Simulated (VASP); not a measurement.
# MnGa (P-6m2) in VASP: further runs

The runs below take MnGa through single point, with PBEsol.

Program: VASP 6.6.1. These are calculated values, not measurements. Logs are shortened: lines on timing, memory, paths and dates and some standing lists are left out, and cuts for length are marked.

## (1) The cell of the first run

It takes space group P-6m2 (No. 187, hexagonal). Conventional cell: a = 2.570 Å, b = 2.570 Å, c = 3.881 Å, α = 90.00°, β = 90.00°, γ = 120.00°. Within 3.2 Å of Mn (site symmetry -6m2) lie 6 Ga at 2.44 Å and 6 Mn at 2.57 Å. Within 3.2 Å of Ga (site symmetry -6m2) lie 6 Mn at 2.44 Å and 6 Ga at 2.57 Å.

## (2) Single point, PBEsol, collinear spin, ferromagnetic start (11.10 Å³/atom)

Contents of INCAR:

```
  PREC = Accurate
  ENCUT = 520
  EDIFF = 1E-6
  ISMEAR = 0
  SIGMA = 0.1
  LREAL = False
  LASPH = True
  NELM = 150
  ALGO = Normal
  ISIF = 2
  LWAVE = False
  LCHARG = False
  ISPIN = 2
  MAGMOM = 1.89 0
  LORBIT = 11
  LMAXMIX = 4
  GGA = PS
  NBANDS = 24
```

Contents of KPOINTS:

```
regular mesh
0
Gamma
  18 18 10
```

Contents of POSCAR:

```
MnGa
1.0
    2.5696859020      0.0000000000      0.0000000000
   -1.2848429510      2.2254132709      0.0000000000
    0.0000000000      0.0000000000      3.8813520427
Mn Ga
1 1
Direct
    0.0000000000      0.0000000000      0.0000000000
    0.3333333333      0.6666666667      0.5000000000
```

Potentials or basis: VASP PAW PBE potentials, release 64 (Mn_pv, Ga_d).

Command:

```
> cat potpaw_PBE.64/Mn_pv/POTCAR potpaw_PBE.64/Ga_d/POTCAR > POTCAR
> mpirun -np 1 vasp_std > vasp.out
```

OUTCAR:

```text
PREC = Accurate
   ENCUT = 520
   EDIFF = 1E-6
   ISMEAR = 0
   LREAL = False
   LASPH = True
   NELM = 150
   ISIF = 2
   ISPIN = 2
   LORBIT = 11
   GGA = PS

 ion  position               nearest neighbor table
   1  0.000  0.000  0.000-   2 2.44   2 2.44   2 2.44   2 2.44   2 2.44   2 2.44
   2  0.333  0.667  0.500-   1 2.44   1 2.44   1 2.44   1 2.44   1 2.44   1 2.44

  LATTYP: Found a hexagonal cell.
 ALAT       =     2.5696859020
 C/A-ratio  =     1.5104383145

  Lattice vectors:

 A1 = (   2.5696859020,   0.0000000000,   0.0000000000)
 A2 = (  -1.2848429510,   2.2254132709,   0.0000000000)
 A3 = (   0.0000000000,   0.0000000000,   3.8813520427)

Analysis of symmetry for initial positions (statically):
=====================================================================
 Subroutine PRICEL returns:
 Original cell was already a primitive cell.

 Routine SETGRP: Setting up the symmetry group for a
 hexagonal supercell.

 Subroutine GETGRP returns: Found 12 space group operations
 (whereof 12 operations were pure point group operations)
 out of a pool of 24 trial point group operations.

The static configuration has the point symmetry D_3h.

Analysis of symmetry for dynamics (positions and initial velocities):
=====================================================================
 Subroutine PRICEL returns:
 Original cell was already a primitive cell.

 Routine SETGRP: Setting up the symmetry group for a
 hexagonal supercell.

 Subroutine GETGRP returns: Found 12 space group operations
 (whereof 12 operations were pure point group operations)
 out of a pool of 24 trial point group operations.

The dynamic configuration has the point symmetry D_3h.

Analysis of structural, dynamic, and magnetic symmetry:
=====================================================================
 Subroutine PRICEL returns:
 Original cell was already a primitive cell.

 Routine SETGRP: Setting up the symmetry group for a
 hexagonal supercell.

 Subroutine GETGRP returns: Found 12 space group operations
 (whereof 12 operations were pure point group operations)
 out of a pool of 24 trial point group operations.

The overall configuration has the point symmetry D_3h.

 Subroutine INISYM returns: Found 12 space group operations
 (whereof 12 operations are pure point group operations),
 and found     1 'primitive' translations

----------------------------------------------------------------------------------------

                                     Primitive cell

  volume of cell :      22.1960

  direct lattice vectors                    reciprocal lattice vectors
     2.569685902  0.000000000  0.000000000     0.389152619  0.224677370  0.000000000
    -1.284842951  2.225413271  0.000000000     0.000000000  0.449354739  0.000000000
     0.000000000  0.000000000  3.881352043     0.000000000  0.000000000  0.257642180

  length of vectors
     2.569685902  2.569685902  3.881352043     0.449354739  0.449354739  0.257642180

  position of ions in fractional coordinates (direct lattice)
     0.000000000  0.000000000  0.000000000
     0.333333333  0.666666667  0.500000000

  ion indices of the primitive-cell ions
   primitive index   ion index
                 1           1
                 2           2

----------------------------------------------------------------------------------------

 KPOINTS: regular mesh

Automatic generation of k-mesh.
 Grid dimensions read from file:
 generate k-points for:   18   18   10

 Generating k-lattice:

  Cartesian coordinates                     Fractional coordinates (reciprocal lattice)
     0.021619590  0.012482076  0.000000000     0.055555556 -0.000000000  0.000000000
     0.000000000  0.024964152  0.000000000     0.000000000  0.055555556  0.000000000
     0.000000000  0.000000000  0.025764218     0.000000000  0.000000000  0.100000000

  Length of vectors
     0.024964152  0.024964152  0.025764218

  Shift w.r.t. Gamma in fractional coordinates (k-lattice)
     0.000000000  0.000000000  0.000000000

 Subroutine IBZKPT returns following result:
 ===========================================

 Found    222 irreducible k-points:

 Following reciprocal coordinates:
            Coordinates               Weight
  0.000000  0.000000  0.000000      1.000000
  0.055556  0.000000  0.000000      6.000000
  0.111111  0.000000  0.000000      6.000000
  0.166667 -0.000000  0.000000      6.000000
  0.222222 -0.000000  0.000000      6.000000
  0.277778 -0.000000  0.000000      6.000000
[... 16 lines left out ...]
  0.333333  0.111111  0.000000     12.000000
  0.388889  0.111111  0.000000     12.000000
 [... further k-points ...]
   k-points           NKPTS =    222   k-points in BZ     NKDIM =    222   number of bands    NBANDS=     24
   number of dos      NEDOS =    301   number of ions     NIONS =      2
   total plane-waves  NPLWV =  12000
   dimension x,y,z NGX =    20 NGY =   20 NGZ =   30
   dimension x,y,z NGXF=    40 NGYF=   40 NGZF=   60
   ions per type =               1   1
   NGX,Y,Z   is equivalent  to a cutoff of  12.94, 12.94, 12.85 a.u.
   NGXF,Y,Z  is equivalent  to a cutoff of  25.88, 25.88, 25.70 a.u.
 SYSTEM =  unknown system
   PREC   = accura    normal or accurate (medium, high low for compatibility)
   ISTART =      0    job   : 0-new  1-cont  2-samecut
   ICHARG =      2    charge: 1-file 2-atom 10-const
   ISPIN  =      2    spin polarized calculation?
   LNONCOLLINEAR =      F non collinear calculations
   LSORBIT =      F    spin-orbit coupling
   LASPH  =      T    aspherical Exc in radial PAW
   ENCUT  =  520.0 eV  38.22 Ry    6.18 a.u.   4.78  4.78  7.22*2*pi/ulx,y,z
   NELM   =    150;   NELMIN=  2; NELMDL= -5     # of ELM steps
   EDIFF  = 0.1E-05   stopping-criterion for ELM
   LREAL  =      F    real-space projection
   EDIFFG = 0.1E-04   stopping-criterion for IOM
   NSW    =      0    number of steps for IOM
   IBRION =     -1    ionic relax: 0-MD 1-quasi-New 2-CG
   NFREE  =      0    steps in history (QN), initial steepest desc. (CG)
   ISIF   =      2    stress and relaxation
   ISYM   =      2    0-nonsym 1-usesym 2-fastsym
   POTIM  = 0.5000    time-step for ionic-motion
   TEBEG  =    0.0;   TEEND  =   0.0 temperature during run
   PSTRESS=    0.0 pullay stress
   NELECT =      26.0000    total number of electrons
   NUPDOWN=      -1.0000    fix difference up-down
   EMIN   =  10.00;   EMAX   =-10.00  energy-range for DOS
   EFERMI =   0.00;   METHOD = LEGACY
   ISMEAR =     0;   SIGMA  =   0.10  broadening in eV -4-tet -1-fermi 0-gaus
   EFERMI_NEDOS =   21; number of points for ismear=-14 and -15
   IALGO  =     38    algorithm
   IMIX   =      4    mixing-type and parameters
     AMIX     =   0.40;   BMIX     =  1.00
     AMIX_MAG =   1.60;   BMIX_MAG =  1.00
  volume/ion in A,a.u.               =      11.10        74.89
  Fermi-wavevector in a.u.,A,eV,Ry     =   1.725737  3.261171 40.520454  2.978169
  Thomas-Fermi vector in A             =   2.801181
   LORBIT       =     11    0 simple, 1 ext, 2 COOP (PROOUT), +10 PAW based schemes
   GGA     = PS    functional components
   LHFCALC =     F    Hartree Fock is set to
   AEXX    =    0.0000 exact exchange contribution
   IVDW    =     0    specifies the selected vdW correction
   LEPSILON=     F    determine dielectric tensor
   LRPA    =     F    only Hartree local field effects (RPA)
 spin polarized calculation
 Gauss-broadening in eV      SIGMA  =   0.10
  energy-cutoff  :      520.00
  volume of cell :       22.20
 maximum number of plane-waves:       626
 NGX is ok and might be reduce to    20
   NGX =  9   NGY =  9   NGZ = 15

 number of electron      25.9999997 magnetization       1.3557208

 Free energy of the ion-electron system (eV)
  ---------------------------------------------------
  ext. energy  EPLUGINS =         0.00000000
  ---------------------------------------------------
  free energy    TOTEN  =       -12.93300752 eV

  energy without entropy =      -12.92805622  energy(sigma->0) =      -12.93053187

 E-fermi :  10.5488     XC(G=0): -14.0315

 val. band max:       10.5485242210   @ k =   0.3333   0.0556   0.5000
 cond. band min:      10.5501524963   @ k =   0.1111   0.0000   0.5000
 fundamental gap:      0.0016282754
 Fermi energy:        10.5488099287

 spin component 1

 k-point     1 :       0.0000    0.0000    0.0000
  band No.  band energies     occupation
      1     -37.9064      1.00000
      2     -37.5516      1.00000
      3     -37.5516      1.00000
      4      -4.7715      1.00000
      5      -4.5691      1.00000
      6      -4.5691      1.00000
[... 16 lines left out ...]
     23      34.6069      0.00000
     24      36.6901      0.00000
[... 598 lines left out ...]
      2     -37.8423      1.00000
      3     -37.6763      1.00000
      4      -4.8955      1.00000
      5      -4.5826      1.00000
      6      -4.2875      1.00000
[... 16 lines left out ...]
     23      30.3161      0.00000
     24      36.9460      0.00000

 [... further k-points ...]

 spin component 2

 k-point     1 :       0.0000    0.0000    0.0000
  band No.  band energies     occupation
      1     -36.1977      1.00000
      2     -36.1847      1.00000
      3     -36.1847      1.00000
      4      -4.7906      1.00000
      5      -4.5775      1.00000
      6      -4.5775      1.00000
[... 16 lines left out ...]
     23      34.6707      0.00000
     24      36.8135      0.00000
[... 598 lines left out ...]
      2     -36.3161      1.00000
      3     -36.1284      1.00000
      4      -4.9052      1.00000
      5      -4.5811      1.00000
      6      -4.2869      1.00000
[... 16 lines left out ...]
     23      30.6058      0.00000
     24      37.1851      0.00000

 [... further k-points ...]

------------------------ aborting loop because EDIFF is reached ----------------------------------------

  FORCE on cell =-STRESS in cart. coord.  units (eV):
  Direction    XX          YY          ZZ          XY          YZ          ZX
  --------------------------------------------------------------------------------------
  -------------------------------------------------------------------------------------
  Total        3.8232254      3.8232254      3.8434540      0.0000000     -0.0000000      0.0000000
  in kB      275.9730897    275.9730897    277.4332548      0.0000000     -0.0000000      0.0000000
  external PRESSURE =     276.4598114 kB  Pullay stress =       0.0000000 kB

 VOLUME and BASIS-vectors are now :
 -----------------------------------------------------------------------------
  energy-cutoff  :      520.00
  volume of cell :       22.20
      direct lattice vectors                 reciprocal lattice vectors
     2.569685902  0.000000000  0.000000000     0.389152619  0.224677370  0.000000000
    -1.284842951  2.225413271  0.000000000     0.000000000  0.449354739  0.000000000
     0.000000000  0.000000000  3.881352043     0.000000000  0.000000000  0.257642180

 POSITION                                       TOTAL-FORCE (eV/Angst)
 -----------------------------------------------------------------------------------
      0.00000      0.00000      0.00000         0.000000      0.000000      0.000000
     -0.00000      1.48361      1.94068         0.000000     -0.000000      0.000000
 -----------------------------------------------------------------------------------
    total drift:                               -0.000002      0.000001     -0.000000

  FREE ENERGIE OF THE ION-ELECTRON SYSTEM (eV)
  ---------------------------------------------------
  free  energy   TOTEN  =       -12.9330075180 eV

  energy  without entropy=      -12.9280562212  energy(sigma->0) =      -12.93053187

 total charge

# of ion       s       p       d       tot
------------------------------------------
    1        0.364   6.393   5.253  12.010
    2        0.939   1.056  10.084  12.079
--------------------------------------------------
tot          1.303   7.449  15.337  24.089

 magnetization (x)

# of ion       s       p       d       tot
------------------------------------------
    1        0.003  -0.003   1.393   1.393
    2       -0.024  -0.038   0.011  -0.050
--------------------------------------------------
tot         -0.021  -0.041   1.404   1.343
```

Wall time 84 s (1 thread of Intel Xeon 6975P-C (Granite Rapids), shared host); peak memory 0.28 GiB.

What came out:

* Free energy: -12.9330 eV
* Pressure: 27.6 GPa
* Net moment: 1.36 μB per cell
* Site moments: Mn +1.39; Ga -0.05 μB
* Valence electrons inside the program's atomic spheres: Mn 12.01; Ga 12.08

Caveat: the cell stands under pressure; the PAW data sets were made with another functional, which shifts forces and pressure a little.

## (3) Single point, PBEsol, collinear spin, ferromagnetic start (11.48 Å³/atom)

This run uses another cell than the first one, of 11.48 Å³/atom.

Contents of INCAR:

```
  PREC = Accurate
  ENCUT = 520
  EDIFF = 1E-7
  ISMEAR = 0
  SIGMA = 0.1
  LREAL = False
  LASPH = True
  NELM = 150
  ALGO = Normal
  ISIF = 2
  LWAVE = False
  LCHARG = True
  ISPIN = 2
  MAGMOM = 1.89 0
  LORBIT = 11
  LMAXMIX = 4
  GGA = PS
  LELF = True
  LVHAR = True
  NBANDS = 24
```

Contents of KPOINTS:

```
Automatic mesh
0
Gamma
  18 18 10
```

Contents of POSCAR:

```
MnGa
1.0
    2.6002203803      0.0000000000      0.0000000000
   -1.3001101902      2.2518569048      0.0000000000
    0.0000000000      0.0000000000      3.9199589900
Mn Ga
1 1
Direct
    0.0000000000      0.0000000000      0.0000000000
    0.3333333333      0.6666666667      0.5000000000
```

Potentials or basis: VASP PAW PBE potentials, release 64 (Mn_pv, Ga_d).

Command:

```
> cat potpaw_PBE.64/Mn_pv/POTCAR potpaw_PBE.64/Ga_d/POTCAR > POTCAR
> mpirun -np 1 vasp_std > vasp.out
```

OUTCAR:

```text
PREC = Accurate
   ENCUT = 520
   EDIFF = 1E-7
   ISMEAR = 0
   LREAL = False
   LASPH = True
   NELM = 150
   ISIF = 2
   ISPIN = 2
   LORBIT = 11
   GGA = PS

 ion  position               nearest neighbor table
   1  0.000  0.000  0.000-   2 2.47   2 2.47   2 2.47   2 2.47   2 2.47   2 2.47
   2  0.333  0.667  0.500-   1 2.47   1 2.47   1 2.47   1 2.47   1 2.47   1 2.47

  LATTYP: Found a hexagonal cell.
 ALAT       =     2.6002203803
 C/A-ratio  =     1.5075487523

  Lattice vectors:

 A1 = (   2.6002203803,   0.0000000000,   0.0000000000)
 A2 = (  -1.3001101902,   2.2518569048,   0.0000000000)
[... 1511 lines left out ...]

 VOLUME and BASIS-vectors are now :
 -----------------------------------------------------------------------------
  energy-cutoff  :      520.00
  volume of cell :       22.95
      direct lattice vectors                 reciprocal lattice vectors
     2.600220380  0.000000000  0.000000000     0.384582787  0.222038975  0.000000000
    -1.300110190  2.251856905  0.000000000     0.000000000  0.444077951  0.000000000
     0.000000000  0.000000000  3.919958990     0.000000000  0.000000000  0.255104710

 POSITION                                       TOTAL-FORCE (eV/Angst)
 -----------------------------------------------------------------------------------
      0.00000      0.00000      0.00000         0.000000      0.000000      0.000000
     -0.00000      1.50124      1.95998        -0.000000      0.000000      0.000000
 -----------------------------------------------------------------------------------
    total drift:                               -0.000000      0.000000     -0.000000

  FREE ENERGIE OF THE ION-ELECTRON SYSTEM (eV)
  ---------------------------------------------------
  free  energy   TOTEN  =       -13.0422506222 eV

  energy  without entropy=      -13.0368536363  energy(sigma->0) =      -13.03955213

 total charge

# of ion       s       p       d       tot
------------------------------------------
    1        0.352   6.371   5.221  11.944
    2        0.932   1.017  10.069  12.018
--------------------------------------------------
tot          1.285   7.388  15.290  23.962

 magnetization (x)

# of ion       s       p       d       tot
------------------------------------------
    1        0.003  -0.004   1.453   1.453
    2       -0.025  -0.041   0.010  -0.056
--------------------------------------------------
tot         -0.022  -0.045   1.463   1.396
```

Wall time 88 s (1 thread of Intel Xeon 6975P-C (Granite Rapids), shared host); peak memory 0.29 GiB.

What came out:

```yaml
Free_energy: -13.0423 eV
Pressure: 18.7 GPa
Net_moment: 1.41 μB per cell
Site_moments: Mn +1.45; Ga -0.06 μB
Valence_electrons_inside_the_program's_atomic_spheres: Mn 11.94; Ga 12.02
```

Caveat: the cell stands under pressure; the PAW data sets were made with another functional, which shifts forces and pressure a little.
